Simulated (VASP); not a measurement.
# YCo2 (Fd-3m) in VASP: a series of runs, part 2 of 2

VASP 6.6.1. The steps go on from the part before.

## (3) Single point, PBEsol, collinear spin, ferromagnetic start

This run uses another cell than the first one, of 15.65 Å³/atom.

The input, INCAR:

```
PREC = Accurate
ENCUT = 520
EDIFF = 1E-6
ISMEAR = -1
SIGMA = 0.05
LREAL = F
LASPH = T
NELM = 150
ALGO = Normal
ISIF = 2
LWAVE = F
LCHARG = T
ISPIN = 2
MAGMOM = 0 0 2 2 2 2
LORBIT = 11
LMAXMIX = 4
GGA = PS
LELF = T
LVHAR = T
NBANDS = 42
```

The input, KPOINTS:

```
regular mesh
0
Gamma
  7 7 7
```

The input, POSCAR:

```
YCo2
1.0
    0.0000000000      3.6075000000      3.6075000000
    3.6075000000      0.0000000000      3.6075000000
    3.6075000000      3.6075000000      0.0000000000
Y Co
2 4
Direct
    0.7500000000      0.7500000000      0.7500000000
    0.5000000000      0.5000000000      0.5000000000
    0.1250000000      0.6250000000      0.1250000000
    0.1250000000      0.1250000000      0.6250000000
    0.6250000000      0.1250000000      0.1250000000
    0.1250000000      0.1250000000      0.1250000000
```

Potentials or basis: VASP PAW PBE potentials, release 64 (Y_sv, Co).

Command:

```
$ cat potpaw_PBE.64/Y_sv/POTCAR potpaw_PBE.64/Co/POTCAR > POTCAR
$ mpirun -np 1 vasp_std > vasp.out
```

OUTCAR:

```text
PREC = Accurate
   ENCUT = 520
   EDIFF = 1E-6
   ISMEAR = -1
   LREAL = F
   LASPH = T
   NELM = 150
   ISIF = 2
   ISPIN = 2
   LORBIT = 11
   GGA = PS

 ion  position               nearest neighbor table
   1  0.750  0.750  0.750-   3 2.99   4 2.99   5 2.99   6 2.99   6 2.99   6 2.99   4 2.99   5 2.99
                             5 2.99   3 2.99   4 2.99   3 2.99   2 3.12   2 3.12   2 3.12   2 3.12
   2  0.500  0.500  0.500-   6 2.99   6 2.99   6 2.99   3 2.99   4 2.99   5 2.99   3 2.99   5 2.99
                             3 2.99   4 2.99   5 2.99   4 2.99   1 3.12   1 3.12   1 3.12   1 3.12
   3  0.125  0.625  0.125-   6 2.55   4 2.55   4 2.55   5 2.55   6 2.55   5 2.55   1 2.99   2 2.99
                             2 2.99   1 2.99   2 2.99   1 2.99
   4  0.125  0.125  0.625-   6 2.55   3 2.55   5 2.55   6 2.55   3 2.55   5 2.55   1 2.99   2 2.99
                             2 2.99   1 2.99   2 2.99   1 2.99
   5  0.625  0.125  0.125-   6 2.55   4 2.55   3 2.55   3 2.55   4 2.55   6 2.55   1 2.99   2 2.99
                             1 2.99   2 2.99   1 2.99   2 2.99
   6  0.125  0.125  0.125-   3 2.55   4 2.55   5 2.55   4 2.55   3 2.55   5 2.55   2 2.99   1 2.99
                             2 2.99   1 2.99   2 2.99   1 2.99

  LATTYP: Found a face centered cubic cell.
 ALAT       =     7.2150000000

  Lattice vectors:

 A1 = (   0.0000000000,   3.6075000000,   3.6075000000)
 A2 = (   3.6075000000,   0.0000000000,   3.6075000000)
 A3 = (   3.6075000000,   3.6075000000,   0.0000000000)

Analysis of symmetry for initial positions (statically):
=====================================================================
 Subroutine PRICEL returns:
 Original cell was already a primitive cell.

 Routine SETGRP: Setting up the symmetry group for a
 face centered cubic supercell.

 Subroutine GETGRP returns: Found 48 space group operations
 (whereof 24 operations were pure point group operations)
 out of a pool of 48 trial point group operations.

The static configuration has the point symmetry T_d .
 The point group associated with its full space group is O_h .

Analysis of symmetry for dynamics (positions and initial velocities):
=====================================================================
 Subroutine PRICEL returns:
 Original cell was already a primitive cell.

 Routine SETGRP: Setting up the symmetry group for a
 face centered cubic supercell.

 Subroutine GETGRP returns: Found 48 space group operations
 (whereof 24 operations were pure point group operations)
 out of a pool of 48 trial point group operations.

The dynamic configuration has the point symmetry T_d .
 The point group associated with its full space group is O_h .

Analysis of structural, dynamic, and magnetic symmetry:
=====================================================================
 Subroutine PRICEL returns:
 Original cell was already a primitive cell.

 Routine SETGRP: Setting up the symmetry group for a
 face centered cubic supercell.

 Subroutine GETGRP returns: Found 48 space group operations
 (whereof 24 operations were pure point group operations)
 out of a pool of 48 trial point group operations.

The overall configuration has the point symmetry T_d .
 The point group associated with its full space group is O_h .

 Subroutine INISYM returns: Found 48 space group operations
 (whereof 24 operations are pure point group operations),
[... 108 lines left out ...]
   TEBEG  =    0.0;   TEEND  =   0.0 temperature during run
   PSTRESS=    0.0 pullay stress
   NELECT =      58.0000    total number of electrons
   NUPDOWN=      -1.0000    fix difference up-down
   EMIN   =  10.00;   EMAX   =-10.00  energy-range for DOS
   EFERMI =   0.00;   METHOD = LEGACY
   ISMEAR =    -1;   SIGMA  =   0.05  broadening in eV -4-tet -1-fermi 0-gaus
   EFERMI_NEDOS =   21; number of points for ismear=-14 and -15
   IALGO  =     38    algorithm
   IMIX   =      4    mixing-type and parameters
     AMIX     =   0.40;   BMIX     =  1.00
     AMIX_MAG =   1.60;   BMIX_MAG =  1.00
  volume/ion in A,a.u.               =      15.65       105.61
  Fermi-wavevector in a.u.,A,eV,Ry     =   1.394230  2.634713 26.448064  1.943878
  Thomas-Fermi vector in A             =   2.517799
   LORBIT       =     11    0 simple, 1 ext, 2 COOP (PROOUT), +10 PAW based schemes
   GGA     = PS    functional components
   LHFCALC =     F    Hartree Fock is set to
   AEXX    =    0.0000 exact exchange contribution
   IVDW    =     0    specifies the selected vdW correction
   LEPSILON=     F    determine dielectric tensor
   LRPA    =     F    only Hartree local field effects (RPA)
 spin polarized calculation
  energy-cutoff  :      520.00
  volume of cell :       93.90
 maximum number of plane-waves:      2565
 NGX is ok and might be reduce to    40
   NGX = 19   NGY = 19   NGZ = 19

 number of electron      58.0000015 magnetization       3.7967532

 Free energy of the ion-electron system (eV)
  ---------------------------------------------------
  ext. energy  EPLUGINS =         0.00000000
  ---------------------------------------------------
  free energy    TOTEN  =       -45.62083333 eV

  energy without entropy =      -45.56174891  energy(sigma->0) =      -45.59129112

 E-fermi :   6.7398     XC(G=0): -12.0476

 val. band max:        6.7311784414   @ k =   0.4286   0.0000   0.0000
 cond. band min:       6.7429589523   @ k =  -0.1429   0.1429   0.0000
 fundamental gap:      0.0117805108
 Fermi energy:         6.7397723202

 spin component 1

 k-point     1 :       0.0000    0.0000    0.0000
  band No.  band energies     occupation
      1     -35.1252      1.00000
      2     -34.9010      1.00000
      3     -15.3926      1.00000
      4     -15.3926      1.00000
      5     -15.3926      1.00000
      6     -14.8790      1.00000
[... 869 lines left out ...]
     40      11.1454      0.00000
     41      11.7000      0.00000
 Fermi energy:         6.7397723202

 spin component 2

 k-point     1 :       0.0000    0.0000    0.0000
  band No.  band energies     occupation
      1     -35.2337      1.00000
      2     -35.0054      1.00000
      3     -15.5320      1.00000
      4     -15.5320      1.00000
      5     -15.5320      1.00000
      6     -15.0087      1.00000
[... 869 lines left out ...]
     40      11.1942      0.00000
     41      11.7113      0.00000
 [bands above 41 left out]

------------------------ aborting loop because EDIFF is reached ----------------------------------------

  FORCE on cell =-STRESS in cart. coord.  units (eV):
  Direction    XX          YY          ZZ          XY          YZ          ZX
  --------------------------------------------------------------------------------------
  -------------------------------------------------------------------------------------
  Total       -4.6309431     -4.6309431     -4.6309431      0.0000000      0.0000000      0.0000000
  in kB      -79.0189059    -79.0189059    -79.0189059      0.0000000      0.0000000      0.0000000
  external PRESSURE =     -79.0189059 kB  Pullay stress =       0.0000000 kB

 VOLUME and BASIS-vectors are now :
 -----------------------------------------------------------------------------
  energy-cutoff  :      520.00
  volume of cell :       93.90
      direct lattice vectors                 reciprocal lattice vectors
     0.000000000  3.607500000  3.607500000    -0.138600139  0.138600139  0.138600139
     3.607500000  0.000000000  3.607500000     0.138600139 -0.138600139  0.138600139
     3.607500000  3.607500000  0.000000000     0.138600139  0.138600139 -0.138600139

 POSITION                                       TOTAL-FORCE (eV/Angst)
 -----------------------------------------------------------------------------------
      5.41125      5.41125      5.41125         0.000000      0.000000      0.000000
      3.60750      3.60750      3.60750        -0.000000     -0.000000     -0.000000
      2.70563      0.90187      2.70563         0.000000     -0.000000     -0.000000
      2.70563      2.70563      0.90187         0.000000     -0.000000     -0.000000
      0.90187      2.70563      2.70563         0.000000     -0.000000     -0.000000
      0.90187      0.90187      0.90187         0.000000     -0.000000     -0.000000
 -----------------------------------------------------------------------------------
    total drift:                                0.000000     -0.000000      0.000000

  FREE ENERGIE OF THE ION-ELECTRON SYSTEM (eV)
  ---------------------------------------------------
  free  energy   TOTEN  =       -45.6208333320 eV

  energy  without entropy=      -45.5617489103  energy(sigma->0) =      -45.59129112

 total charge

# of ion       s       p       d       f       tot
--------------------------------------------------
    1        2.276   6.416   1.138   0.048   9.877
    2        2.276   6.416   1.138   0.048   9.877
    3        0.490   0.408   7.250   0.000   8.148
    4        0.490   0.408   7.250   0.000   8.148
    5        0.490   0.408   7.250   0.000   8.148
    6        0.490   0.408   7.250   0.000   8.148
--------------------------------------------------
tot          6.510  14.466  31.277   0.095  52.348

 magnetization (x)

# of ion       s       p       d       f       tot
--------------------------------------------------
    1       -0.010  -0.088  -0.196  -0.004  -0.298
    2       -0.010  -0.088  -0.196  -0.004  -0.298
    3       -0.003  -0.025   1.177   0.000   1.149
    4       -0.003  -0.025   1.177   0.000   1.149
    5       -0.003  -0.025   1.177   0.000   1.149
    6       -0.003  -0.025   1.177   0.000   1.149
--------------------------------------------------
tot         -0.034  -0.275   4.318  -0.009   4.000
```

It took 3.2 min on 1 thread of Intel Xeon Platinum 8488C (Sapphire Rapids), shared host; peak memory 0.36 GiB.

What came out:

- Free energy: -45.6208 eV
- Pressure: -7.9 GPa
- Net moment: 3.80 μB per cell
- Site moments: Y -0.30; Co +1.15 μB
- Valence electrons inside the program's atomic spheres: Y 9.88; Co 8.15

Caveat: the cell stands under tension; the PAW data sets were made with another functional, which shifts forces and pressure a little.
